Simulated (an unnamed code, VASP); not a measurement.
## Cross-check of Ca4V8O23 (V_O hop (2.7 A)) between VASP and the unnamed code

Aim: how closely do two programs agree when they are given the same cell, functional and k mesh? The unnamed-code run is a path of several images between two structures; VASP solves one of them, and the two are compared there.

Calculated with the unnamed code; plane waves, with VASP 6.6.1 beside it; PBEsol.

### 1. The structure

The cell holds 35 atoms: 4 Ca, 8 V and 23 O. Its edges and angles: a = 8.027 Å, b = 11.336 Å, c = 11.018 Å, α = 42.1°, β = 91.6°, γ = 66.9°. It derives from CaV2O6 (CaV2O6 (C2/m)). Nearest the centre at fractional (0.586, 0.147, 0.664): O23 at 1.20 Å, V8 at 1.20 Å, O27 at 2.13 Å, O19 at 2.27 Å, O20 at 2.71 Å, Ca4 at 2.83 Å, V5 at 2.87 Å, O14 at 2.88 Å. The cell carries charge +2.

### 2. The unnamed code: path of images, PBEsol

The unnamed code runs on its default PAW (the set named soft_2) files.

With cell and atoms fixed, the geometry can't cause a difference; cores, projectors, grids and the points listed under the comparison can.

input.yaml

```yaml
crystal:
  lattice:
    - [-1.64344366, 3.61655485, 6.97519494]
    - [8.76195406, 0.0, 7.19285413]
    - [10.40539772, 3.61655485, 0.21765919]
  atoms:
    - { symbol: Ca, position: [-0.01784999, 0.00503337, 0.01701702] }
    - { symbol: Ca, position: [-0.00018068, -0.01077991, 0.49073344] }
    - { symbol: Ca, position: [0.50840584, 0.4806132, -0.00061013] }
    - { symbol: Ca, position: [0.49917901, 0.52226549, 0.49994604] }
    - { symbol: V, position: [0.21126709, 0.47296872, 0.27072367] }
    - { symbol: V, position: [0.21397122, 0.45644431, 0.7851912] }
    - { symbol: V, position: [0.71444175, 0.95047288, 0.28470675] }
    - { symbol: V, position: [0.72843521, 0.95580614, 0.78779213] }
    - { symbol: V, position: [0.27997981, 0.04581477, 0.2175507] }
    - { symbol: V, position: [0.27091986, 0.02631293, 0.72822637] }
    - { symbol: V, position: [0.79823655, 0.55001951, 0.20085316] }
    - { symbol: V, position: [0.78161121, 0.54417133, 0.71918011] }
    - { symbol: O, position: [0.42303283, 0.18000981, 0.07827548] }
    - { symbol: O, position: [0.95081267, 0.68161937, 0.04830624] }
    - { symbol: O, position: [0.92088027, 0.68217511, 0.57611978] }
    - { symbol: O, position: [0.11367372, 0.31323623, 0.43908611] }
    - { symbol: O, position: [0.07303456, 0.32163375, 0.92611875] }
    - { symbol: O, position: [0.57261107, 0.81384071, 0.42655126] }
    - { symbol: O, position: [0.56008211, 0.86681968, 0.88540279] }
    - { symbol: O, position: [0.26060012, 0.58777736, 0.28972127] }
    - { symbol: O, position: [0.24659211, 0.61518116, 0.7525949] }
    - { symbol: O, position: [0.761501, 0.11076889, 0.2376221] }
    - { symbol: O, position: [0.70940097, 0.13899973, 0.73838485] }
    - { symbol: O, position: [0.37952647, 0.38059538, 0.23528762] }
    - { symbol: O, position: [0.31888879, 0.4235, 0.68027811] }
    - { symbol: O, position: [0.80959686, 0.89816662, 0.18954015] }
    - { symbol: O, position: [0.76402756, 0.99607776, 0.61967212] }
    - { symbol: O, position: [0.23487308, 0.89255634, 0.25023441] }
    - { symbol: O, position: [0.24559993, 0.87303478, 0.75350161] }
    - { symbol: O, position: [0.77321893, 0.39812936, 0.22597372] }
    - { symbol: O, position: [0.74894823, 0.37850939, 0.76423411] }
    - { symbol: O, position: [0.18212902, 0.08399937, 0.32166606] }
    - { symbol: O, position: [0.16068441, 0.04391628, 0.83861769] }
    - { symbol: O, position: [0.6891809, 0.56998361, 0.30981438] }
    - { symbol: O, position: [0.67748611, 0.58855879, 0.81706996] }
total_charge: 2
basis:
  ecutwfc: 420
  xc_grid: 2
hamiltonian:
  xc: pbesol
kpoints:
  mp_grid: { grid: [1, 1, 1] }
scf:
  occupations: { method: fixed }
  max_iter: 60
output:
  forces: true
neb:
  images: 7
  f_tol: 0.03
  climbing: true
  initial_path: linear
  max_iterations: 45
  order_check: false
  final_atoms:
    - { symbol: Ca, position: [0.00958146, 0.00917622, 0.01573645] }
    - { symbol: Ca, position: [0.00474966, -0.02780533, 0.49355087] }
    - { symbol: Ca, position: [0.50202774, 0.50356782, -0.00375527] }
    - { symbol: Ca, position: [0.48270073, 0.53591171, 0.48886244] }
    - { symbol: V, position: [0.21025543, 0.46860178, 0.28803358] }
    - { symbol: V, position: [0.22137914, 0.45356932, 0.78297395] }
    - { symbol: V, position: [0.71535229, 0.95961846, 0.27692329] }
    - { symbol: V, position: [0.6985703, 0.89905568, 0.79967914] }
    - { symbol: V, position: [0.28168321, 0.05159575, 0.21669999] }
    - { symbol: V, position: [0.27308966, 0.03511111, 0.71046438] }
    - { symbol: V, position: [0.78786528, 0.52037762, 0.22516697] }
    - { symbol: V, position: [0.7860228, 0.54388119, 0.71230611] }
    - { symbol: O, position: [0.42530589, 0.17615013, 0.07301613] }
    - { symbol: O, position: [0.89754721, 0.71567669, 0.05322844] }
    - { symbol: O, position: [0.92872316, 0.68522241, 0.56960197] }
    - { symbol: O, position: [0.07713189, 0.33008009, 0.42119984] }
    - { symbol: O, position: [0.07470452, 0.32244043, 0.92322401] }
    - { symbol: O, position: [0.57513274, 0.82207829, 0.42363554] }
    - { symbol: O, position: [0.57638683, 0.76578142, 0.92185012] }
    - { symbol: O, position: [0.23913878, 0.62363626, 0.25896335] }
    - { symbol: O, position: [0.26860082, 0.59982615, 0.7599354] }
    - { symbol: O, position: [0.73838543, 0.13007382, 0.22967401] }
    - { symbol: O, position: [0.44508109, 0.16822634, 0.60077098] }
    - { symbol: O, position: [0.31667799, 0.44116853, 0.18175411] }
    - { symbol: O, position: [0.32724436, 0.41434091, 0.68190428] }
    - { symbol: O, position: [0.81638994, 0.92521758, 0.17102494] }
    - { symbol: O, position: [0.80546393, 0.87565042, 0.69270902] }
    - { symbol: O, position: [0.23710515, 0.89106349, 0.2614631] }
    - { symbol: O, position: [0.20817126, 0.90899413, 0.7185876] }
    - { symbol: O, position: [0.77975456, 0.33749142, 0.29003132] }
    - { symbol: O, position: [0.75737229, 0.38484592, 0.7409026] }
    - { symbol: O, position: [0.18238263, 0.09559565, 0.3159686] }
    - { symbol: O, position: [0.19028934, 0.04323954, 0.83719928] }
    - { symbol: O, position: [0.66113175, 0.57238793, 0.3080019] }
    - { symbol: O, position: [0.67970705, 0.57326153, 0.81864346] }
```

Started as:

```sh
> dft run input.yaml --threads 4 --pin off --max-ram 7536MiB --backend cpu --events-out ev --progress --plain --runs-dir out
```

Numbers of over 12 decimals in the logs are rounded to 6 here.

What it wrote:

```text
Warning: neb: disabling space-group detection — the band's intermediate images generally break the endpoint symmetry, so no spatial operation reduces the k-mesh or symmetrises the density, except that a semilocal band can use its path's symmetry ahead of convergence; time reversal is kept, so that k and −k are solved as one point where they differ and the mesh holds both, and exact exchange and, on two spinor compone [...]
Engine: dft, aarch64-unknown-linux-gnu
Pseudopotentials: kind: paw
Pseudopotential: Ca, paw, valence charge 10, recommended cutoff 420 eV (normal), Ca.paw
Pseudopotential: V, paw, valence charge 13, recommended cutoff 420 eV (normal), V.paw
Pseudopotential: O, paw, valence charge 6, recommended cutoff 420 eV (normal), O.paw
Functional definition: PBEsol
  exchange = pbesol_x
  correlation = pbesol_c
parallel-image band execution: 4 concurrent image workers
NEB image 0
Crystal: 35 atoms, lattice volume = 527.564 Å³
Basis set: ecut = 420 eV, 10307 PW (Γ), exchange–correlation on 108×160×150 points (8 copies of the dense FFT grid, shifted against one another)
Bands: 175, of which v1, the nominal top of the filled ones, is band 140 counted from 1 (139 counted from 0)
Symmetry: 1 space group operations
k-points: 1
Non-local potential: Ca, projectors of the file, l = 0: 3, l = 1: 2, l = 2: 2
Non-local potential: V, projectors of the file, l = 0: 3, l = 1: 2, l = 2: 3, l = 3: 1
Non-local potential: O, projectors of the file, l = 0: 2, l = 1: 2, l = 2: 1
PAW form: soft (Blöchl's): semilocal exchange-correlation on the pseudo side does not see the compensation charge
PAW frozen core: Ca, regenerated for the run's functional, and the local potential with it (the file was generated under x = pbe(κ = 0.804, μ = 0.219515), c = pbe(β = 0.066725))
PAW frozen core: V, regenerated for the run's functional, and the local potential with it (the file was generated under x = pbe(κ = 0.804, μ = 0.219515), c = pbe(β = 0.066725))
PAW frozen core: O, regenerated for the run's functional, and the local potential with it (the file was generated under x = pbe(κ = 0.804, μ = 0.219515), c = pbe(β = 0.066725))
PAW one-centre angular grid: Ca, 110 points (default); XC on 64 Gauss nodes
PAW one-centre angular grid: V, 590 points (default); XC on 64 Gauss nodes
PAW one-centre angular grid: O, 110 points (default); XC on 64 Gauss nodes
Initial density: superposition of atomic densities (neutral atoms scaled as one to the charged cell's electrons: chi_scale 0, normalization atom), corrected by the library's trained network
Initial wavefunctions: pseudopotential atomic-orbital guess
Functional: x = pbesol(κ = 0.804, μ = 0.123457), c = pbesol(β = 0.046)
SCF iter   1: F=—  HF=-43201.882628 eV  |F-HF|=—  |Δ(HF+E_count)|=         —  Δρ=3.65e-2  dr2=1.03e1  ethr=1.77e-3  ⟨swp⟩=5.0  Hψ=525  notcnv=0  defer=30
preconditioner: auto → Resta (q_TF=auto, 2.455 Å⁻¹)  ε∞=5.5  [insulator: Δε(μ)=2.240 eV  Ē_g=11.043 eV  n_scr=128 (ndim 8)  ℏωp=23.3 eV  f_vac=0.200  ε∞_Penn≈5.5]
SCF iter   2: F=—  HF=-43202.606315 eV  |F-HF|=—  |Δ(HF+E_count)|=   7.24e-1  Δρ=4.96e-2  dr2=1.49e1  ethr=1.77e-3  ⟨swp⟩=3.0  Hψ=444  notcnv=0  defer=33
SCF iter   3: F=—  HF=-43200.901149 eV  |F-HF|=—  |Δ(HF+E_count)|=    1.71e0  Δρ=1.64e-2  dr2=1.59e0  ethr=1.77e-3  ⟨swp⟩=2.0  Hψ=191  notcnv=0  defer=31
SCF iter   4: F=—  HF=-43200.776746 eV  |F-HF|=—  |Δ(HF+E_count)|=   1.24e-1  Δρ=1.11e-2  dr2=9.46e-1  ethr=5.68e-4  ⟨swp⟩=2.0  Hψ=268  notcnv=0  defer=32
SCF iter   5: F=—  HF=-43200.690488 eV  |F-HF|=—  |Δ(HF+E_count)|=   8.63e-2  Δρ=4.86e-3  dr2=1.92e-1  ethr=3.38e-4  ⟨swp⟩=2.0  Hψ=190  notcnv=0  defer=32
SCF iter   6: F=—  HF=-43200.665257 eV  |F-HF|=—  |Δ(HF+E_count)|=   2.52e-2  Δρ=1.77e-3  dr2=2.84e-2  ethr=6.84e-5  ⟨swp⟩=2.0  Hψ=213  notcnv=0  defer=33
SCF iter   7: F=—  HF=-43200.662999 eV  |F-HF|=—  |Δ(HF+E_count)|=   2.26e-3  Δρ=1.67e-3  dr2=2.02e-2  ethr=1.01e-5  ⟨swp⟩=3.0  Hψ=229  notcnv=0  defer=33
SCF iter   8: F=—  HF=-43200.661118 eV  |F-HF|=—  |Δ(HF+E_count)|=   1.88e-3  Δρ=8.79e-4  dr2=5.20e-3  ethr=7.20e-6  ⟨swp⟩=3.0  Hψ=216  notcnv=0  defer=33
SCF iter   9: F=—  HF=-43200.660908 eV  |F-HF|=—  |Δ(HF+E_count)|=   2.10e-4  Δρ=3.36e-4  dr2=7.21e-4  ethr=1.86e-6  ⟨swp⟩=2.0  Hψ=244  notcnv=0  defer=33
[...]
NEB iter  12: max|band force component| = 2.142e-2 eV/Å  barrier→ = 0.0326 eV  barrier← = 0.4797 eV  CI = image 3  Δτ_max = 0.0000 Å  (58 SCF iters)
SCF converged after 9 iterations
Free energy (F): -43200.629121 eV
Harris-Foulkes:  -43200.629121 eV  (|F-HF|=2.10e-9)
Internal energy: -43200.629121 eV  (E = F + TS)
E sigma→0 (E₀):  -43200.629121 eV
Fermi energy:    3.613605 eV
--- Per-component energies (eV) ---
  E_band       = -3632.705613
  E_kinetic    = 7779.362076
  E_local      = -28888.467874  (includes V_loc(G=0)·N_el)
  E_nonlocal   = 970.202456
  E_hartree    = 11617.009489
  E_xc         = -3227.860192
  E_vxc        = -4113.482420  (∫ρ·V_xc dr)
  E_paw        = -15512.449351  (= ΣΔE_a)
  E_vpaw       = -2614.398674  (= ΣTr[D̂ρ^β])
  E_aug_tail   = 0.057348  (compensation charges beyond the density's cutoff)
  E_ewald      = -15940.967305
  E_core_change = 2.484232  (= ΣΔE_core)
  E_smearing   = -0.000000  (= −TS)
  E_closure    = -0.000000  (closes the sum)
  E_deformation_potential = 26.452373  (in the stress; not in F)
  Σ components = -43200.629121   (vs F -43200.629121, Δ=0.00e0)
--- Forces (eV/Å), atoms counted from 1 ---
  atom   1  Ca     0.00086250     0.00136347     0.00172383
  atom   2  Ca    -0.00064736    -0.00524887     0.00076869
  atom   3  Ca    -0.00037463     0.00549313    -0.00082653
  atom   4  Ca    -0.00139485     0.00100635    -0.00179600
  atom   5  V     -0.00127477     0.00336359    -0.00115055
  atom   6  V     -0.00272541    -0.00026944    -0.00368981
  atom   7  V      0.00117442     0.00028129     0.00352867
  atom   8  V      0.00037313     0.00519726     0.00331568
  atom   9  V      0.00236256     0.00064174     0.00218332
  atom  10  V      0.00397312     0.00157646     0.00393366
  atom  11  V     -0.00190756     0.00221079    -0.00209972
  atom  12  V     -0.00065200    -0.00044551    -0.00049654
  atom  13  O     -0.00131953     0.00008240     0.00005429
  atom  14  O      0.00258329    -0.00098542     0.00041523
  atom  15  O     -0.00063870     0.00012095     0.00047953
  atom  16  O     -0.00005722    -0.00200532    -0.00027505
  atom  17  O      0.00081696     0.00040476    -0.00168306
  atom  18  O     -0.00029636    -0.00039197     0.00111928
  atom  19  O     -0.00355731    -0.00092242    -0.00060167
  atom  20  O      0.00142537    -0.00142520     0.00126608
  atom  21  O      0.00462288     0.00047459     0.00521774
  atom  22  O     -0.00364304     0.00011636    -0.00404370
  atom  23  O      0.00032976    -0.00426536    -0.00297517
  atom  24  O     -0.00067011    -0.00224726     0.00143882
[...]
atom  28  O     -0.00113136    -0.00011814    -0.00169627
  atom  29  O     -0.00330298    -0.00167391    -0.00410674
  atom  30  O      0.00377505    -0.00004119     0.00404690
  atom  31  O      0.00105175    -0.00066447     0.00094411
  atom  32  O     -0.00046385     0.00089587    -0.00082943
  atom  33  O      0.00060799    -0.00053923     0.00017210
  atom  34  O     -0.00160380    -0.00023909     0.00057526
  atom  35  O      0.00033617    -0.00072444    -0.00080696
  max |Σ_I F_I| component: 8.36e-5 eV/Å
--- Band table (eV) ---
  k-point 0: bands = [... 136 lower, 3.3537, 3.4466, 3.4573, 3.6136, 5.4239, 5.7887, 5.9383, 6.1093, ... 31 higher]
this run last wrote the band of iteration 12 to <dir>
--- NEB band (9 images, 12 band iterations, 1039 SCF iterations) ---
  forward barrier  = 0.032643 eV
  backward barrier = 0.479731 eV
  climbing image's point = of an order that was not read
  energies are F+E_penalty+E_count in eV, relative to image 0
  image     s (Å)  Δ vs image 0  max|band force component| (eV/Å)
      0    0.0000      0.000000                                 —
      1    0.3765      0.011954                          7.335e-3
      2    0.7531      0.028485                          1.291e-2
  *   3    1.1295      0.032643                          5.642e-3
      4    1.6169      0.013815                          2.142e-2
      5    2.1042     -0.081677                          1.615e-2
      6    2.5915     -0.267929                          1.269e-2
      7    3.0787     -0.397126                          5.541e-3
      8    3.5658     -0.447088                                 —
  climbing-image geometry (image 3):
  cell:  # Å, volume = 527.5641 Å³
    - [-1.64344366, 3.61655485, 6.97519494]
    - [8.76195406, 0.0, 7.19285413]
    - [10.40539772, 3.61655485, 0.21765919]
  atoms:
    - { symbol: Ca, position: [-0.00596948, 0.010416, 0.028009] }
    - { symbol: Ca, position: [0.00098865, -0.019557, 0.491732] }
    - { symbol: Ca, position: [0.504593, 0.485444, 0.000459914] }
    - { symbol: Ca, position: [0.497609, 0.510544, 0.501597] }
    - { symbol: V, position: [0.198881, 0.488534, 0.266949] }
    - { symbol: V, position: [0.217624, 0.451500, 0.786862] }
    - { symbol: V, position: [0.715561, 0.951195, 0.283970] }
    - { symbol: V, position: [0.715610, 0.937562, 0.776863] }
    - { symbol: V, position: [0.283017, 0.044744, 0.222467] }
    - { symbol: V, position: [0.261189, 0.026968, 0.725708] }
    - { symbol: V, position: [0.797206, 0.543362, 0.205681] }
    - { symbol: V, position: [0.783294, 0.542525, 0.719425] }
    - { symbol: O, position: [0.423619, 0.177633, 0.079491] }
    - { symbol: O, position: [0.935641, 0.692287, 0.047174] }
    - { symbol: O, position: [0.925872, 0.679603, 0.576417] }
    - { symbol: O, position: [0.108477, 0.318424, 0.438988] }
    - { symbol: O, position: [0.075100, 0.313984, 0.928620] }
    - { symbol: O, position: [0.574669, 0.819563, 0.429862] }
    - { symbol: O, position: [0.554691, 0.844071, 0.887976] }
    - { symbol: O, position: [0.232327, 0.621466, 0.268414] }
    - { symbol: O, position: [0.257161, 0.606513, 0.755457] }
    - { symbol: O, position: [0.757039, 0.116963, 0.230965] }
    - { symbol: O, position: [0.635607, 0.168955, 0.666490] }
    - { symbol: O, position: [0.366812, 0.403498, 0.226125] }
    - { symbol: O, position: [0.323129, 0.412897, 0.686043] }
    - { symbol: O, position: [0.808078, 0.904903, 0.183527] }
    - { symbol: O, position: [0.776803, 0.938890, 0.637798] }
    - { symbol: O, position: [0.248568, 0.877201, 0.272293] }
    - { symbol: O, position: [0.221834, 0.884923, 0.741907] }
    - { symbol: O, position: [0.780460, 0.380696, 0.242994] }
    - { symbol: O, position: [0.744308, 0.386902, 0.750604] }
    - { symbol: O, position: [0.180669, 0.091248, 0.319258] }
    - { symbol: O, position: [0.156277, 0.042857, 0.839668] }
    - { symbol: O, position: [0.681191, 0.573582, 0.305716] }
    - { symbol: O, position: [0.682978, 0.576765, 0.825329] }
```

Wall time 4.9 min (4 threads of Arm Neoverse V1, shared host).

(Continued in part 2 of 3.)

[Lines on the potential files, build, host, timing and source positions are cut from VASP's logs without a mark.]

[Logs are printed without paths, hosts, clocks, repeated set-up lines and the standing remarks that a program may print on its own settings, such as how far it seeks lower states.]

[Hosts, paths, dates, database ids (printed as entryN), source tags and the programs' standing remarks are cut or masked in the printed files.]

[VASP runs that did not converge can be left out without a line of their own.]
